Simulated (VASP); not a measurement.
# Gap, carriers and strain in SnBr2 (P-3m1)

Aim: the gap of SnBr2, the masses at its band edges and their response to strain. The start is a computed cell from the Materials Project.

Calculated with VASP 6.6.1; PBEsol; plane waves and PAW (Sn_d, Br), in the first sound run; inputs show where later runs differ.

This is a report of a sequence of runs, with most program output left out.

## 1. Set-up

The structure is trigonal, space group P-3m1 (No. 164). The conventional cell has a = 4.330 Å, b = 4.330 Å, c = 6.560 Å, α = 90.00°, β = 90.00°, γ = 120.00°. Nearest to Sn lie 6 Br at 3.01 Å. Nearest to Br lie 3 Sn at 3.01 Å. Farther neighbours and most contacts between anions are not listed.

## 2. Relaxation of the atoms

The cell is kept as given; the atoms are relaxed first, so that no residual force shifts the band edges.

File INCAR:

```
SYSTEM = SnBr2
PREC = Accurate
ENCUT = 400
EDIFF = 1E-06
NELM = 100
ISMEAR = 0
SIGMA = 0.02
LREAL = .FALSE.
ALGO = Normal
GGA = PS
NBANDS = 20
LORBIT = 11
LWAVE = .FALSE.
LCHARG = .FALSE.
KPAR = 4
IBRION = 2
NSW = 40
ISIF = 2
EDIFFG = -0.005
```

File POSCAR:

```
SnBr2
1.0
    4.3298098040      0.0000000000      0.0000000000
   -2.1649049020      3.7497252830      0.0000000000
    0.0000000000      0.0000000000      6.5599050000
Sn Br
1 2
Direct
    0.0000000000      0.0000000000      0.5000000000
    0.6666666670      0.3333333330      0.2449960000
    0.3333333330      0.6666666670      0.7550040000
```

File KPOINTS:

```
Automatic mesh
0
Gamma
8 8 4
0 0 0
```

Potentials, in the order of the species: Sn_d and Br (PBE family, release 64).

Run with:

```bash
> mpirun -np 4 vasp_std
```

Run time: 17 s. Hardware: 4 MPI ranks of Intel Xeon 6975P-C (Granite Rapids), shared host; peak memory 0.85 GiB; 65 s of CPU time.

The gap is read on the k-mesh alone, so it is an upper bound where the band edges lie off the mesh. The PAW data sets were made with PBE, which is usual practice but a small mismatch for other functionals. The run keeps the 12 symmetry operations of its start, so it cannot find a distortion of lower symmetry.

The steps of the relaxation:

```csv
step,energy less that of the first step (eV),largest force (eV/Å)
1,0.0000,0.1364
2,-0.0016,0.1120
3,-0.0046,0.0378
4,-0.0016,0.1137
5,-0.0050,0.0005
```

The atoms that moved most (Å):

```csv
atom,dx,dy,dz,length
Br3,0.000,0.000,-0.036,0.036
Br2,0.000,0.000,0.036,0.036
```

Final coordinates:

```
Sn Br
1.0
     4.32981    0.00000    0.00000
    -2.16490    3.74973    0.00000
     0.00000    0.00000    6.55990
Sn Br
1 2
Direct
  0.00000 0.00000 0.50000
  0.66667 0.33333 0.25051
  0.33333 0.66667 0.74949
```

This step gave:

```yaml
scf_cycles: 37
electrons: 28
bands: 20
irreducible_k_points: 35
symmetry_operations: 12
free_energy_toten: -10.15 eV
fermi_energy: 1.285 eV
pressure: -0.3187 GPa
metallic: no
valence_top_at_k: 0.375, 0.25, 0.5
conduction_bottom_at_k: 0, 0, 0.5
least_direct_gap_at_k: 0, 0, 0.5
gap_on_the_k_mesh: 1.825 eV
least_direct_gap_on_the_k_mesh: 2.056 eV
```

The relaxation ends 1.7 meV an atom lower, with a largest force of 5.1e-4 eV/Å.

## 3. Bands on a dense mesh

A dense even mesh and a path are solved together, since either alone can miss a band edge.

Edit INCAR of step 2 so:

```diff
@@ -10,3 +10,3 @@
 GGA = PS
-NBANDS = 20
+NBANDS = 27
 LORBIT = 11
@@ -15,5 +15,2 @@
 KPAR = 4
-IBRION = 2
-NSW = 40
 ISIF = 2
-EDIFFG = -0.005
```

File POSCAR:

```
SnBr2
1.0
    4.3298098040      0.0000000000      0.0000000000
   -2.1649049020      3.7497252830      0.0000000000
    0.0000000000      0.0000000000      6.5599050000
Sn Br
1 2
Direct
    0.0000000000      0.0000000000      0.5000000000
    0.6666666670      0.3333333330      0.2505099440
    0.3333333330      0.6666666670      0.7494900560
```

File KPOINTS:

```
Automatic mesh
0
Gamma
10 10 6
0 0 0
```

File KPOINTS_OPT:

```
Line mode
24
Line-mode
Reciprocal
  0.00000000   0.00000000   0.00000000 GAMMA
  0.50000000   0.00000000   0.00000000 M

  0.50000000   0.00000000   0.00000000 M
  0.33333333   0.33333333   0.00000000 K

  0.33333333   0.33333333   0.00000000 K
  0.00000000   0.00000000   0.00000000 GAMMA

  0.00000000   0.00000000   0.00000000 GAMMA
  0.00000000   0.00000000   0.50000000 A

  0.00000000   0.00000000   0.50000000 A
  0.50000000   0.00000000   0.50000000 L

  0.50000000   0.00000000   0.50000000 L
  0.33333333   0.33333333   0.50000000 H

  0.33333333   0.33333333   0.50000000 H
  0.00000000   0.00000000   0.50000000 A

  0.50000000   0.00000000   0.50000000 L
  0.50000000   0.00000000   0.00000000 M

  0.33333333   0.33333333   0.00000000 K
  0.33333333   0.33333333   0.50000000 H
```

Run with:

```bash
> mpirun -np 4 vasp_std
```

It took 37 s on 4 MPI ranks; peak memory 1.3 GiB; 2.4 min of CPU time.

Numbers from this step:

```
SCF cycles                        : 12
bands                             : 27
irreducible k-points              : 72
Fermi energy                      : 1.359 eV
pressure                          : -0.3160 GPa
least gap on mesh and path        : 1.752 eV
least direct gap on mesh and path : 2.056 eV
valence top at k                  : 0.3333, 0.3333, 0.5
```

Electronic bands along the path, in eV, zero at the valence-band top; v1 is the highest filled band, c1 the lowest empty one:

```csv
point,v4,v3,v2,v1,c1,c2,c3,c4
Γ,-1.83,-1.83,-1.40,-1.18,1.98,3.47,3.47,6.62
0.48 of the way,-2.47,-1.63,-1.50,-0.28,2.58,3.50,3.82,6.44
M,-2.82,-1.90,-1.67,-0.50,2.71,4.02,4.67,5.58
0.48 of the way,-2.80,-1.99,-1.93,-0.38,3.29,4.09,4.59,5.93
K,-2.95,-2.10,-2.10,-0.34,4.14,4.14,4.41,6.69
0.52 of the way,-2.10,-2.04,-1.50,-0.22,3.10,3.20,4.01,6.55
Γ,-1.83,-1.83,-1.40,-1.18,1.98,3.47,3.47,6.62
0.48 of the way,-1.92,-1.77,-1.77,-0.64,1.88,3.42,3.42,6.92
A,-1.95,-1.73,-1.73,-0.30,1.75,3.35,3.35,7.48
0.48 of the way,-2.19,-2.01,-1.77,-0.36,2.72,3.81,3.86,6.54
L,-2.39,-1.87,-1.81,-0.65,2.93,4.17,4.27,6.19
0.48 of the way,-2.76,-1.73,-1.63,-0.31,3.25,3.90,4.21,6.67
H,-3.18,-1.59,-1.59,0.00,3.55,3.55,4.29,7.72
0.52 of the way,-2.29,-1.85,-1.80,-0.27,2.97,3.64,4.06,6.60
A,-1.95,-1.73,-1.73,-0.30,1.75,3.35,3.35,7.48
jump to L,-2.39,-1.87,-1.81,-0.65,2.93,4.17,4.27,6.19
0.52 of the way,-2.66,-1.76,-1.76,-0.63,2.83,4.14,4.43,5.85
M,-2.82,-1.90,-1.67,-0.50,2.71,4.02,4.67,5.58
jump to K,-2.95,-2.10,-2.10,-0.34,4.14,4.14,4.41,6.69
0.52 of the way,-3.08,-1.81,-1.81,-0.16,3.82,3.82,4.35,7.05
H,-3.18,-1.59,-1.59,0.00,3.55,3.55,4.29,7.72
```

Of the projections kept (Sn, Br), the largest for each band there; the rest of the weight can lie on other orbitals:

```csv
point,v4,v3,v2,v1,c1,c2,c3,c4
Γ,Br 0.97,Br 0.97,Br 0.95,Br 0.68,Sn 0.78,Sn 0.80,Sn 0.80,Br 0.55
M,Br 0.87,Br 0.96,Br 0.97,Br 0.67,Sn 0.66,Sn 0.68,Sn 0.53,Br 0.63
K,Br 0.81,Br 0.98,Br 0.98,Br 0.68,Sn 0.52,Sn 0.52,Sn 0.61,Br 0.77
Γ,Br 0.97,Br 0.97,Br 0.95,Br 0.68,Sn 0.78,Sn 0.80,Sn 0.80,Br 0.55
A,Br 0.91,Br 0.97,Br 0.97,Br 0.72,Sn 0.81,Sn 0.82,Sn 0.82,Br 0.61
L,Br 0.85,Br 0.97,Br 0.95,Br 0.67,Sn 0.54,Sn 0.64,Sn 0.65,Br 0.58
```

At this level the gap is 1.75 eV.

The path shows an indirect gap of 1.75 eV (valence top at H, conduction bottom at A). The least direct gap is 2.06 eV.

## 4. Effective masses

Masses follow from the curvature at each edge; two step lengths test the parabola and the numerical noise.

File INCAR:

```
SYSTEM = SnBr2
PREC = Accurate
ENCUT = 400
EDIFF = 1E-08
NELM = 100
ISMEAR = 0
SIGMA = 0.02
LREAL = .FALSE.
ALGO = Normal
GGA = PS
NBANDS = 20
LORBIT = 11
LWAVE = .FALSE.
LCHARG = .FALSE.
KPAR = 4
```

POSCAR is that of step 3.

File KPOINTS:

```
Automatic mesh
0
Gamma
8 8 4
0 0 0
```

File KPOINTS_OPT:

```
points round the band edges
26
Reciprocal
  0.3333333300   0.3333333300   0.5000000000 1
  0.0000000000   0.0000000000   0.5000000000 1
  0.3278204449   0.3360897725   0.5000000000 1
  0.3388462151   0.3305768875   0.5000000000 1
  0.3333333300   0.3285590315   0.5000000000 1
  0.3333333300   0.3381076285   0.5000000000 1
  0.3333333300   0.3333333300   0.4916476695 1
  0.3333333300   0.3333333300   0.5083523305 1
  0.3126600110   0.3436699895   0.5000000000 1
  0.3540066490   0.3229966705   0.5000000000 1
  0.3333333300   0.3154297106   0.5000000000 1
  0.3333333300   0.3512369494   0.5000000000 1
  0.3333333300   0.3333333300   0.4686787608 1
  0.3333333300   0.3333333300   0.5313212392 1
 -0.0055128851   0.0027564425   0.5000000000 1
  0.0055128851  -0.0027564425   0.5000000000 1
  0.0000000000  -0.0047742985   0.5000000000 1
  0.0000000000   0.0047742985   0.5000000000 1
  0.0000000000   0.0000000000   0.4916476695 1
  0.0000000000   0.0000000000   0.5083523305 1
 -0.0206733190   0.0103366595   0.5000000000 1
  0.0206733190  -0.0103366595   0.5000000000 1
  0.0000000000  -0.0179036194   0.5000000000 1
  0.0000000000   0.0179036194   0.5000000000 1
  0.0000000000   0.0000000000   0.4686787608 1
  0.0000000000   0.0000000000   0.5313212392 1
```

Run with:

```bash
> mpirun -np 4 vasp_std
```

Elapsed: 11 s, on 4 MPI ranks; peak memory 0.94 GiB.

Numbers from this step:

```yaml
scf_cycles: 16
bands: 20
irreducible_k_points: 35
fermi_energy: 1.285 eV
pressure: -0.3177 GPa
```

Central differences; holes have negative curvature. Effective masses along the Cartesian axes:

```csv
edge,band from the gap,direction,step (Å⁻¹),mass (electron masses)
VBM,-1,x,0.008,-0.8541
VBM,-1,y,0.008,-0.8541
VBM,-1,z,0.008,-1.076
VBM,-1,x,0.03,-0.8724
VBM,-1,y,0.03,-0.872
VBM,-1,z,0.03,-1.079
CBM,1,x,0.008,0.2989
CBM,1,y,0.008,0.2989
CBM,1,z,0.008,1.383
CBM,1,x,0.03,0.3004
CBM,1,y,0.03,0.3004
CBM,1,z,0.03,1.391
```

The run ends at a pressure of -0.32 GPa.

## 5. Bands with spin-orbit coupling

This step: PBEsol, spin-orbit coupling; plane waves and PAW (Sn_d, Br) (VASP 6.6.1).

Spin-orbit coupling can split and shift the band edges, more so for heavy elements, so the bands are solved again with spinors.

File INCAR:

```
SYSTEM = SnBr2
PREC = Accurate
ENCUT = 400
EDIFF = 1E-06
NELM = 100
ISMEAR = 0
SIGMA = 0.02
LREAL = .FALSE.
ALGO = Normal
GGA = PS
LNONCOLLINEAR = .TRUE.
MAGMOM = 0 0 0 0 0 0 0 0 0
NBANDS = 40
GGA_COMPAT = .FALSE.
LASPH = .TRUE.
LSORBIT = .TRUE.
LORBIT = 11
LWAVE = .FALSE.
LCHARG = .FALSE.
KPAR = 4
ISIF = 2
```

POSCAR is that of step 4.

KPOINTS is that of step 4.

File KPOINTS_OPT:

```
Line mode
16
Line-mode
Reciprocal
  0.00000000   0.00000000   0.00000000 GAMMA
  0.50000000   0.00000000   0.00000000 M

  0.50000000   0.00000000   0.00000000 M
  0.33333333   0.33333333   0.00000000 K

  0.33333333   0.33333333   0.00000000 K
  0.00000000   0.00000000   0.00000000 GAMMA

  0.00000000   0.00000000   0.00000000 GAMMA
  0.00000000   0.00000000   0.50000000 A

  0.00000000   0.00000000   0.50000000 A
  0.50000000   0.00000000   0.50000000 L

  0.50000000   0.00000000   0.50000000 L
  0.33333333   0.33333333   0.50000000 H

  0.33333333   0.33333333   0.50000000 H
  0.00000000   0.00000000   0.50000000 A

  0.50000000   0.00000000   0.50000000 L
  0.50000000   0.00000000   0.00000000 M

  0.33333333   0.33333333   0.00000000 K
  0.33333333   0.33333333   0.50000000 H
```

Run with:

```bash
> mpirun -np 4 vasp_ncl
```

It took 1.9 min on 4 MPI ranks; peak memory 1.9 GiB.

LASPH is on here and off in the session's scalar semilocal runs, so a comparison with those holds both changes.

This step gave:

* SCF cycles: 13
* bands: 40
* free energy (TOTEN): -10.24 eV
* Fermi energy: 1.325 eV
* pressure: -0.3039 GPa
* least gap on mesh and path: 1.705 eV
* least direct gap on mesh and path: 1.994 eV

The spin moment in the PAW sphere vanishes on all atoms.

On-site spin-orbit energy by atom:

```csv
atom,on-site spin-orbit energy (eV)
Sn1,-0.0733
Br2,-0.0575
Br3,-0.0575
```

The electronic bands at the labelled points (eV, zero at the valence-band top; v1 is the highest filled band, c1 the lowest empty one):

```csv
point,v4,v3,v2,v1,c1,c2,c3,c4
Γ,-1.34,-1.34,-1.15,-1.15,1.92,1.92,3.28,3.28
0.47 of the way,-1.42,-1.42,-0.28,-0.28,2.53,2.53,3.43,3.43
M,-1.61,-1.61,-0.48,-0.48,2.67,2.67,4.02,4.02
0.47 of the way,-1.84,-1.84,-0.38,-0.38,3.22,3.22,4.08,4.08
K,-2.06,-2.06,-0.35,-0.35,3.97,3.97,4.22,4.22
0.53 of the way,-1.47,-1.47,-0.22,-0.22,2.94,2.94,3.24,3.24
Γ,-1.34,-1.34,-1.15,-1.15,1.92,1.92,3.28,3.28
0.47 of the way,-1.63,-1.63,-0.63,-0.63,1.83,1.83,3.23,3.23
A,-1.59,-1.59,-0.29,-0.29,1.70,1.70,3.16,3.16
0.47 of the way,-1.71,-1.71,-0.35,-0.35,2.65,2.65,3.71,3.71
L,-1.70,-1.70,-0.63,-0.63,2.89,2.89,4.09,4.09
0.47 of the way,-1.59,-1.59,-0.32,-0.32,3.18,3.18,3.89,3.89
H,-1.54,-1.54,0.00,0.00,3.40,3.40,3.65,3.65
0.53 of the way,-1.73,-1.73,-0.27,-0.27,2.88,2.88,3.63,3.63
A,-1.59,-1.59,-0.29,-0.29,1.70,1.70,3.16,3.16
jump to L,-1.70,-1.70,-0.63,-0.63,2.89,2.89,4.09,4.09
0.53 of the way,-1.62,-1.62,-0.61,-0.61,2.78,2.78,4.11,4.11
M,-1.61,-1.61,-0.48,-0.48,2.67,2.67,4.02,4.02
jump to K,-2.06,-2.06,-0.35,-0.35,3.97,3.97,4.22,4.22
0.53 of the way,-1.76,-1.76,-0.15,-0.15,3.65,3.65,3.90,3.90
H,-1.54,-1.54,0.00,0.00,3.40,3.40,3.65,3.65
```

Of the projections kept (Sn, Br), the largest for each band there; the rest of the weight can lie on other orbitals:

```csv
point,v4,v3,v2,v1,c1,c2,c3,c4
Γ,Br 0.94,Br 0.94,Br 0.69,Br 0.69,Sn 0.78,Sn 0.78,Sn 0.80,Sn 0.80
M,Br 0.97,Br 0.97,Br 0.68,Br 0.68,Sn 0.66,Sn 0.66,Sn 0.67,Sn 0.67
K,Br 0.97,Br 0.97,Br 0.68,Br 0.68,Sn 0.53,Sn 0.53,Sn 0.52,Sn 0.52
Γ,Br 0.94,Br 0.94,Br 0.69,Br 0.69,Sn 0.78,Sn 0.78,Sn 0.80,Sn 0.80
A,Br 0.97,Br 0.97,Br 0.72,Br 0.72,Sn 0.81,Sn 0.81,Sn 0.82,Sn 0.82
L,Br 0.96,Br 0.96,Br 0.68,Br 0.68,Sn 0.55,Sn 0.55,Sn 0.63,Sn 0.63
```

## 6. Effective masses with spin-orbit coupling

The masses are taken again with the coupling, at the edges of the step before.

Edit INCAR of step 5 so:

```diff
@@ -3,3 +3,3 @@
 ENCUT = 400
-EDIFF = 1E-06
+EDIFF = 1E-08
 NELM = 100
@@ -20,2 +20 @@
 KPAR = 4
-ISIF = 2
```

POSCAR is that of step 5.

KPOINTS is that of step 5.

File KPOINTS_OPT:

```
points round the band edges
26
Reciprocal
  0.3333333300   0.3333333300   0.5000000000 1
  0.0000000000   0.0000000000   0.5000000000 1
  0.3278204449   0.3360897725   0.5000000000 1
  0.3388462151   0.3305768875   0.5000000000 1
  0.3333333300   0.3285590315   0.5000000000 1
  0.3333333300   0.3381076285   0.5000000000 1
  0.3333333300   0.3333333300   0.4916476695 1
  0.3333333300   0.3333333300   0.5083523305 1
  0.3126600110   0.3436699895   0.5000000000 1
  0.3540066490   0.3229966705   0.5000000000 1
  0.3333333300   0.3154297106   0.5000000000 1
  0.3333333300   0.3512369494   0.5000000000 1
  0.3333333300   0.3333333300   0.4686787608 1
  0.3333333300   0.3333333300   0.5313212392 1
 -0.0055128851   0.0027564425   0.5000000000 1
  0.0055128851  -0.0027564425   0.5000000000 1
  0.0000000000  -0.0047742985   0.5000000000 1
  0.0000000000   0.0047742985   0.5000000000 1
  0.0000000000   0.0000000000   0.4916476695 1
  0.0000000000   0.0000000000   0.5083523305 1
 -0.0206733190   0.0103366595   0.5000000000 1
  0.0206733190  -0.0103366595   0.5000000000 1
  0.0000000000  -0.0179036194   0.5000000000 1
  0.0000000000   0.0179036194   0.5000000000 1
  0.0000000000   0.0000000000   0.4686787608 1
  0.0000000000   0.0000000000   0.5313212392 1
```

Run with:

```bash
> mpirun -np 4 vasp_ncl
```

The job ended after 60 s (4 MPI ranks; peak memory 1.9 GiB; 3.4 min of CPU time).

Numbers from this step:

| Item | Value |
| --- | --- |
| SCF cycles | 15 |
| pressure | -0.3121 GPa |

The spin moment in the PAW sphere vanishes on all atoms.

On-site spin-orbit energy by atom:

```csv
atom,on-site spin-orbit energy (eV)
Sn1,-0.0733
Br2,-0.0575
Br3,-0.0575
```

Central differences; holes have negative curvature. Effective masses along the Cartesian axes:

```csv
edge,band from the gap,direction,step (Å⁻¹),mass (electron masses)
VBM,-1,x,0.008,-0.8641
VBM,-2,x,0.008,-0.8641
VBM,-1,y,0.008,-0.8641
VBM,-2,y,0.008,-0.8641
VBM,-1,z,0.008,-1.068
VBM,-2,z,0.008,-1.068
VBM,-1,x,0.03,-0.8826
VBM,-2,x,0.03,-0.8826
VBM,-1,y,0.03,-0.8823
VBM,-2,y,0.03,-0.8823
VBM,-1,z,0.03,-1.071
VBM,-2,z,0.03,-1.071
CBM,1,x,0.008,0.2979
CBM,2,x,0.008,0.2979
CBM,1,y,0.008,0.298
CBM,2,y,0.008,0.298
CBM,1,z,0.008,1.436
CBM,2,z,0.008,1.436
CBM,1,x,0.03,0.2995
CBM,2,x,0.03,0.2995
CBM,1,y,0.03,0.2995
CBM,2,y,0.03,0.2995
CBM,1,z,0.03,1.446
CBM,2,z,0.03,1.446
```

## 7. Dielectric tensor, Born charges and zone-centre modes

This step: PBEsol; plane waves and PAW (Sn_d, Br) (VASP 6.6.1).

Perturbation theory gives the screening, the Born charges and the zone-centre modes; it wants a tight threshold.

File INCAR:

```
SYSTEM = SnBr2
PREC = Accurate
ENCUT = 400
EDIFF = 1E-08
NELM = 100
ISMEAR = 0
SIGMA = 0.02
LREAL = .FALSE.
ALGO = Normal
GGA = PS
NBANDS = 20
LORBIT = 11
LWAVE = .FALSE.
LCHARG = .FALSE.
KPAR = 4
IBRION = 8
LEPSILON = .TRUE.
```

POSCAR is that of step 6.

File KPOINTS:

```
Automatic mesh
0
Gamma
10 10 6
0 0 0
```

Run with:

```bash
> mpirun -np 4 vasp_std
```

It took 5.2 min on 4 MPI ranks; peak memory 4 GiB.

Energies printed during the response cycles are not total energies of the cell. The dielectric response converges more slowly with the mesh than energies do, so tensor and charges may still move on a finer one.

This step gave:

```
bands                     : 20
irreducible k-points      : 72
pressure of the cell      : -0.3173 GPa
largest force of the cell : 4.07e-5 eV/Å
Fermi energy              : 1.403 eV
valence top at k          : 0.3, 0.3, 0.5
gap on the k-mesh         : 1.786 eV
```

Electronic dielectric tensor with local fields:

```
5.69 0.00 0.00
0.00 5.69 0.00
0.00 0.00 3.67
```

Ionic part of the static dielectric tensor:

```
34.66  0.00  0.00
 0.00 34.66  0.00
 0.00  0.00  0.68
```

Born effective charge (e), principal values of the symmetric part by kind of site:

```csv
atom,atoms with these values,low,middle,high,mean
Sn1,1,1.47,4.28,4.28,3.34
Br2,2,-2.14,-2.14,-0.73,-1.67
```

In full for Br2:

```
-2.14  0.00  0.00
 0.00 -2.14  0.00
 0.00  0.00 -0.73
```

Lines of the infrared spectrum (strongest = 100):

```csv
position (cm⁻¹),lines merged,"squared mode dipole, relative"
60,2,100
96,2,0.0
114,1,0.0
147,1,5.9
```

Transverse limit, no LO-TO splitting. The modes at Γ (shares of kinetic energy by element, %):

```csv
mode,frequency (cm⁻¹),symmetry,IR,Sn %,Br %
1,-1.0,acoustic,7.4e-5,41,59
2,-1.0,acoustic,7.4e-5,41,59
3,-1.0,acoustic,1.4e-6,43,57
4,59.7,Eu,0.27,59,41
5,59.7,Eu,0.27,59,41
6,95.9,Eg,0,0,100
7,95.9,Eg,0,0,100
8,114.1,A1g,0,0,100
9,146.8,A2u,0.032,57,43
```

Displacements in mode 4 (59.7 cm⁻¹), the largest set to 1:
```
Sn1  0.00  1.00  0.00
Br2  0.00 -0.72  0.00
Br3  0.00 -0.72  0.00
```

Displacements in mode 9 (146.8 cm⁻¹), the largest set to 1:
```
Sn1  0.00  0.00 -1.00
Br2  0.00  0.00  0.75
Br3  0.00  0.00  0.75
```

(Part 1 of 3 ends here.)

[Lines on the potential files, build, host, timing and source positions are cut from VASP's logs without a mark.]

[Logs are printed without paths, hosts, clocks, repeated set-up lines and the standing remarks that a program may print on its own settings, such as how far it seeks lower states.]

[Hosts, paths, dates, database ids (printed as entryN), source tags and the programs' standing remarks are cut or masked in the printed files.]

[In band tables of VASP the shares of atoms and orbitals are scaled to a sum of 1 inside the atoms' spheres.]

[Gaps and slopes under strain along one axis are those of the sampled path and mesh points; where strain splits equal valleys, another of them can be the edge.]
